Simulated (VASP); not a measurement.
# TaO3 (Pm-3m) in VASP: single point with r2SCAN

Aim: the single point of TaO3 with r2SCAN.

Everything below comes from runs of VASP 6.6.1. Logs are shortened: lines on timing, memory, paths and dates and some standing lists are left out, and cuts for length are marked.

**1. The cell of the first run**

Symmetry: Pm-3m, No. 221, cubic system. The conventional cell has a = 4.054 Å, b = 4.054 Å, c = 4.054 Å, α = 90.00°, β = 90.00°, γ = 90.00°. Within 2.7 Å of Ta (site symmetry m-3m) lie 6 O at 2.03 Å. O (site symmetry 4/mmm) has 2 Ta at 2.03 Å within 2.7 Å.

**2. Single point, r2SCAN, collinear spin, ferromagnetic start (16.66 Å³/atom)**

Input file POSCAR:

```
TaO3
1.0
    4.0544251583      0.0000000000      0.0000000000
    0.0000000000      4.0544251583      0.0000000000
    0.0000000000      0.0000000000      4.0544251583
Ta O
1 3
Direct
    0.5000000000      0.5000000000      0.5000000000
    0.0000000000      0.5000000000      0.5000000000
    0.5000000000      0.5000000000      0.0000000000
    0.5000000000      0.0000000000      0.5000000000
```

Input file INCAR.step1:

```
SYSTEM = TaO3
  PREC = Accurate
  ENCUT = 520
  ISMEAR = 0
  SIGMA = 0.1
  LREAL = .FALSE.
  LASPH = .TRUE.
  NELM = 150
  ISPIN = 2
  MAGMOM = 0 0.38 0.38 0.38
  LMAXMIX = 4
  NBANDS = 26
  GGA = PE
  ALGO = Normal
  EDIFF = 1E-4
  LWAVE = .TRUE.
  LCHARG = .FALSE.
```

Input file INCAR.step2:

```
SYSTEM = TaO3
  PREC = Accurate
  ENCUT = 520
  EDIFF = 1E-7
  ISMEAR = 0
  SIGMA = 0.1
  LREAL = .FALSE.
  LASPH = .TRUE.
  NELM = 150
  ALGO = Normal
  ISIF = 2
  LWAVE = .FALSE.
  LCHARG = .FALSE.
  ISPIN = 2
  MAGMOM = 0 0.38 0.38 0.38
  LORBIT = 11
  LMAXMIX = 4
  METAGGA = R2SCAN
  LMIXTAU = .TRUE.
  NBANDS = 26
  ISTART = 1
```

Input file KPOINTS:

```
Automatic mesh
0
G
  10 10 10
  0 0 0
```

Potentials or basis: VASP PAW PBE potentials, release 64 (Ta_pv, O).

On the command line:

```bash
cat potpaw_PBE.64/Ta_pv/POTCAR potpaw_PBE.64/O/POTCAR > POTCAR
cp INCAR.step1 INCAR
mpirun -np 1 vasp_std > vasp.out
cp INCAR.step2 INCAR
mpirun -np 1 vasp_std > vasp.out
```

OUTCAR:

```text
SYSTEM = TaO3
   PREC = Accurate
   ENCUT = 520
   EDIFF = 1E-7
   ISMEAR = 0
   LREAL = .FALSE.
   LASPH = .TRUE.
   NELM = 150
   ISIF = 2
   ISPIN = 2
   LORBIT = 11
   METAGGA = R2SCAN
   ISTART = 1

 ion  position               nearest neighbor table
   1  0.500  0.500  0.500-   2 2.03   3 2.03   4 2.03   3 2.03   4 2.03   2 2.03
   2  0.000  0.500  0.500-   1 2.03   1 2.03
   3  0.500  0.500  0.000-   1 2.03   1 2.03
   4  0.500  0.000  0.500-   1 2.03   1 2.03

  LATTYP: Found a simple cubic cell.
 ALAT       =     4.0544251583

  Lattice vectors:

 A1 = (   4.0544251583,   0.0000000000,   0.0000000000)
 A2 = (   0.0000000000,   4.0544251583,   0.0000000000)
 A3 = (   0.0000000000,   0.0000000000,   4.0544251583)

Analysis of symmetry for initial positions (statically):
=====================================================================
 Subroutine PRICEL returns:
 Original cell was already a primitive cell.

 Routine SETGRP: Setting up the symmetry group for a
 simple cubic supercell.

 Subroutine GETGRP returns: Found 48 space group operations
 (whereof 48 operations were pure point group operations)
 out of a pool of 48 trial point group operations.

The static configuration has the point symmetry O_h .

Analysis of symmetry for dynamics (positions and initial velocities):
=====================================================================
 Subroutine PRICEL returns:
 Original cell was already a primitive cell.

 Routine SETGRP: Setting up the symmetry group for a
 simple cubic supercell.

 Subroutine GETGRP returns: Found 48 space group operations
 (whereof 48 operations were pure point group operations)
 out of a pool of 48 trial point group operations.

The dynamic configuration has the point symmetry O_h .

Analysis of structural, dynamic, and magnetic symmetry:
=====================================================================
 Subroutine PRICEL returns:
 Original cell was already a primitive cell.

 Routine SETGRP: Setting up the symmetry group for a
 simple cubic supercell.

 Subroutine GETGRP returns: Found 48 space group operations
 (whereof 48 operations were pure point group operations)
 out of a pool of 48 trial point group operations.

The overall configuration has the point symmetry O_h .

 Subroutine INISYM returns: Found 48 space group operations
 (whereof 48 operations are pure point group operations),
 and found     1 'primitive' translations

----------------------------------------------------------------------------------------

                                     Primitive cell

  volume of cell :      66.6481

  direct lattice vectors                    reciprocal lattice vectors
     4.054425158  0.000000000  0.000000000     0.246644089  0.000000000  0.000000000
     0.000000000  4.054425158  0.000000000     0.000000000  0.246644089  0.000000000
     0.000000000  0.000000000  4.054425158     0.000000000  0.000000000  0.246644089

  length of vectors
     4.054425158  4.054425158  4.054425158     0.246644089  0.246644089  0.246644089

  position of ions in fractional coordinates (direct lattice)
     0.500000000  0.500000000  0.500000000
     0.000000000  0.500000000  0.500000000
     0.500000000  0.500000000  0.000000000
     0.500000000  0.000000000  0.500000000

  ion indices of the primitive-cell ions
   primitive index   ion index
                 1           1
                 2           2
                 3           3
                 4           4

----------------------------------------------------------------------------------------

 KPOINTS: Automatic mesh

Automatic generation of k-mesh.
 Grid dimensions read from file:
 generate k-points for:   10   10   10

 Generating k-lattice:

  Cartesian coordinates                     Fractional coordinates (reciprocal lattice)
     0.024664409  0.000000000  0.000000000     0.100000000  0.000000000  0.000000000
     0.000000000  0.024664409  0.000000000     0.000000000  0.100000000  0.000000000
     0.000000000  0.000000000  0.024664409     0.000000000  0.000000000  0.100000000

  Length of vectors
     0.024664409  0.024664409  0.024664409

  Shift w.r.t. Gamma in fractional coordinates (k-lattice)
     0.000000000  0.000000000  0.000000000

 Subroutine IBZKPT returns following result:
 ===========================================

 Found     56 irreducible k-points:

 Following reciprocal coordinates:
            Coordinates               Weight
  0.000000  0.000000  0.000000      1.000000
  0.100000  0.000000  0.000000      6.000000
  0.200000  0.000000  0.000000      6.000000
  0.300000  0.000000  0.000000      6.000000
  0.400000  0.000000  0.000000      6.000000
  0.500000  0.000000  0.000000      3.000000
[... 16 lines left out ...]
  0.200000  0.100000  0.100000     24.000000
  0.300000  0.100000  0.100000     24.000000
 [... further k-points ...]
   k-points           NKPTS =     56   k-points in BZ     NKDIM =     56   number of bands    NBANDS=     26
   number of dos      NEDOS =    301   number of ions     NIONS =      4
   total plane-waves  NPLWV =  27000
   dimension x,y,z NGX =    30 NGY =   30 NGZ =   30
   dimension x,y,z NGXF=    60 NGYF=   60 NGZF=   60
   ions per type =               1   3
   NGX,Y,Z   is equivalent  to a cutoff of  12.30, 12.30, 12.30 a.u.
   NGXF,Y,Z  is equivalent  to a cutoff of  24.60, 24.60, 24.60 a.u.
 SYSTEM =  TaO3
   PREC   = accura    normal or accurate (medium, high low for compatibility)
   ISTART =      1    job   : 0-new  1-cont  2-samecut
   ICHARG =      0    charge: 1-file 2-atom 10-const
   ISPIN  =      2    spin polarized calculation?
   LNONCOLLINEAR =      F non collinear calculations
   LSORBIT =      F    spin-orbit coupling
   LASPH  =      T    aspherical Exc in radial PAW
   ENCUT  =  520.0 eV  38.22 Ry    6.18 a.u.   7.54  7.54  7.54*2*pi/ulx,y,z
   NELM   =    150;   NELMIN=  2; NELMDL=  0     # of ELM steps
   EDIFF  = 0.1E-06   stopping-criterion for ELM
   LREAL  =      F    real-space projection
   EDIFFG = 0.1E-05   stopping-criterion for IOM
   NSW    =      0    number of steps for IOM
   IBRION =     -1    ionic relax: 0-MD 1-quasi-New 2-CG
   NFREE  =      0    steps in history (QN), initial steepest desc. (CG)
   ISIF   =      2    stress and relaxation
   ISYM   =      2    0-nonsym 1-usesym 2-fastsym
   POTIM  = 0.5000    time-step for ionic-motion
   TEBEG  =    0.0;   TEEND  =   0.0 temperature during run
   PSTRESS=    0.0 pullay stress
   NELECT =      29.0000    total number of electrons
   NUPDOWN=      -1.0000    fix difference up-down
   EMIN   =  10.00;   EMAX   =-10.00  energy-range for DOS
   EFERMI =   0.00;   METHOD = LEGACY
   ISMEAR =     0;   SIGMA  =   0.10  broadening in eV -4-tet -1-fermi 0-gaus
   EFERMI_NEDOS =   21; number of points for ismear=-14 and -15
   IALGO  =     38    algorithm
   IMIX   =      4    mixing-type and parameters
     AMIX     =   0.40;   BMIX     =  1.00
     AMIX_MAG =   1.60;   BMIX_MAG =  1.00
  volume/ion in A,a.u.               =      16.66       112.44
  Fermi-wavevector in a.u.,A,eV,Ry     =   1.240542  2.344285 20.938617  1.538945
  Thomas-Fermi vector in A             =   2.374978
   LORBIT       =     11    0 simple, 1 ext, 2 COOP (PROOUT), +10 PAW based schemes
   METAGGA = R2SCAN    functional components
   LHFCALC =     F    Hartree Fock is set to
   AEXX    =    0.0000 exact exchange contribution
   IVDW    =     0    specifies the selected vdW correction
   LEPSILON=     F    determine dielectric tensor
   LRPA    =     F    only Hartree local field effects (RPA)
 spin polarized calculation
 Gauss-broadening in eV      SIGMA  =   0.10
  energy-cutoff  :      520.00
  volume of cell :       66.65
 maximum number of plane-waves:      1856
   NGX = 15   NGY = 15   NGZ = 15

 number of electron      28.9999981 magnetization       0.9999997

 Free energy of the ion-electron system (eV)
  ---------------------------------------------------
  ext. energy  EPLUGINS =         0.00000000
  ---------------------------------------------------
  free energy    TOTEN  =       -75.83204209 eV

  energy without entropy =      -75.82015233  energy(sigma->0) =      -75.82609721

 E-fermi :  -1.4945     XC(G=0):  -9.3752

 val. band max:       -1.5303349607   @ k =   0.5000   0.5000   0.2000
 cond. band min:      -1.4857426782   @ k =   0.3000   0.2000   0.0000
 fundamental gap:      0.0445922825
 Fermi energy:        -1.4945055608

 spin component 1

 k-point     1 :       0.0000    0.0000    0.0000
  band No.  band energies     occupation
      1     -36.8810      1.00000
      2     -36.8810      1.00000
      3     -36.8810      1.00000
      4     -20.2031      1.00000
      5     -19.6100      1.00000
      6     -19.6100      1.00000
[... 18 lines left out ...]
     25      14.7808      0.00000
     26      14.7808      0.00000

 k-point     2 :       0.1000    0.0000    0.0000
  band No.  band energies     occupation
      1     -36.8888      1.00000
      2     -36.8808      1.00000
      3     -36.8808      1.00000
      4     -20.1668      1.00000
      5     -19.6092      1.00000
      6     -19.5631      1.00000
[... 18 lines left out ...]
     25      13.1517      0.00000
     26      14.7799      0.00000

 k-point     3 :       0.2000    0.0000    0.0000
  band No.  band energies     occupation
      1     -36.9091      1.00000
      2     -36.8802      1.00000
      3     -36.8801      1.00000
      4     -20.0930      1.00000
      5     -19.6063      1.00000
      6     -19.4107      1.00000
[... 572 lines left out ...]
 k-point    23 :       0.2000    0.1000    0.1000
  band No.  band energies     occupation
      1     -36.9086      1.00000
      2     -36.8877      1.00000
      3     -36.8876      1.00000
      4     -20.0012      1.00000
      5     -19.5389      1.00000
      6     -19.4007      1.00000
[... 18 lines left out ...]
     25      12.9650      0.00000
     26      15.0733      0.00000

 k-point    24 :       0.3000    0.1000    0.1000
  band No.  band energies     occupation
      1     -36.9334      1.00000
      2     -36.8869      1.00000
      3     -36.8869      1.00000
      4     -19.9366      1.00000
      5     -19.5353      1.00000
      6     -19.1677      1.00000
[... 18 lines left out ...]
     25      13.3769      0.00000
     26      14.9320      0.00000

 [... further k-points ...]

 spin component 2

 k-point     1 :       0.0000    0.0000    0.0000
  band No.  band energies     occupation
      1     -37.0007      1.00000
      2     -37.0007      1.00000
      3     -37.0007      1.00000
      4     -19.4863      1.00000
      5     -18.8469      1.00000
      6     -18.8468      1.00000
[... 18 lines left out ...]
     25      15.0201      0.00000
     26      15.0201      0.00000

 k-point     2 :       0.1000    0.0000    0.0000
  band No.  band energies     occupation
      1     -37.0078      1.00000
      2     -37.0005      1.00000
      3     -37.0004      1.00000
      4     -19.4482      1.00000
      5     -18.8459      1.00000
      6     -18.7981      1.00000
[... 18 lines left out ...]
     25      13.2015      0.00000
     26      15.0086      0.00000

 k-point     3 :       0.2000    0.0000    0.0000
  band No.  band energies     occupation
      1     -37.0264      1.00000
      2     -36.9999      1.00000
      3     -36.9998      1.00000
      4     -19.3693      1.00000
      5     -18.8427      1.00000
      6     -18.6399      1.00000
[... 572 lines left out ...]
 k-point    23 :       0.2000    0.1000    0.1000
  band No.  band energies     occupation
      1     -37.0259      1.00000
      2     -37.0068      1.00000
      3     -37.0067      1.00000
      4     -19.2733      1.00000
      5     -18.7726      1.00000
      6     -18.6291      1.00000
[... 18 lines left out ...]
     25      13.1002      0.00000
     26      15.1396      0.00000

 k-point    24 :       0.3000    0.1000    0.1000
  band No.  band energies     occupation
      1     -37.0486      1.00000
      2     -37.0060      1.00000
      3     -37.0059      1.00000
      4     -19.2030      1.00000
      5     -18.7685      1.00000
      6     -18.3852      1.00000
[... 18 lines left out ...]
     25      13.5338      0.00000
     26      14.9595      0.00000

 [... further k-points ...]
[... 5 lines left out ...]
  --------------------------------------------------------------------------------------
  -------------------------------------------------------------------------------------
  Total       -6.3455899     -6.3455899     -6.3455899      0.0000000      0.0000000      0.0000000
  in kB     -152.5438558   -152.5438558   -152.5438558      0.0000000      0.0000000      0.0000000
  external PRESSURE =    -152.5438558 kB  Pullay stress =       0.0000000 kB

 VOLUME and BASIS-vectors are now :
 -----------------------------------------------------------------------------
  energy-cutoff  :      520.00
  volume of cell :       66.65
      direct lattice vectors                 reciprocal lattice vectors
     4.054425158  0.000000000  0.000000000     0.246644089  0.000000000  0.000000000
     0.000000000  4.054425158  0.000000000     0.000000000  0.246644089  0.000000000
     0.000000000  0.000000000  4.054425158     0.000000000  0.000000000  0.246644089

 POSITION                                       TOTAL-FORCE (eV/Angst)
 -----------------------------------------------------------------------------------
      2.02721      2.02721      2.02721         0.000000      0.000000      0.000000
      0.00000      2.02721      2.02721         0.000000      0.000000      0.000000
      2.02721      2.02721      0.00000         0.000000      0.000000      0.000000
      2.02721      0.00000      2.02721         0.000000      0.000000      0.000000
 -----------------------------------------------------------------------------------
    total drift:                                0.000000      0.000000     -0.000000

  FREE ENERGIE OF THE ION-ELECTRON SYSTEM (eV)
  ---------------------------------------------------
  free  energy   TOTEN  =       -75.8320420852 eV

  energy  without entropy=      -75.8201523349  energy(sigma->0) =      -75.82609721

 total charge

# of ion       s       p       d       tot
------------------------------------------
    1        0.334   6.304   1.900   8.539
    2        1.577   3.414   0.000   4.991
    3        1.577   3.414   0.000   4.991
    4        1.577   3.414   0.000   4.991
--------------------------------------------------
tot          5.066  16.545   1.900  23.511

 magnetization (x)

# of ion       s       p       d       tot
------------------------------------------
    1       -0.007  -0.009  -0.143  -0.158
    2        0.006   0.334   0.000   0.340
    3        0.006   0.334   0.000   0.340
    4        0.006   0.334   0.000   0.340
--------------------------------------------------
tot          0.013   0.993  -0.143   0.863
```

Run time: 4.4 min. Hardware: 1 thread of Intel Xeon 6975P-C (Granite Rapids), shared host; peak memory 0.3 GiB.

What came out:

| Quantity | Value |
| --- | --- |
| Free energy | -75.8320 eV |
| Pressure | -15.3 GPa |
| Band gap on the k mesh | zero (filled and empty bands overlap) |
| Net moment | 1.00 μB per cell |
| Site moments | Ta -0.16; O +0.34 μB |
| Valence electrons inside the program's atomic spheres | Ta 8.54; O 4.99 |

Caveat: the cell stands under tension; the PAW data sets were made with another functional, which shifts forces and pressure a little; spin-orbit coupling is left out, which moves the levels of the heavy elements.
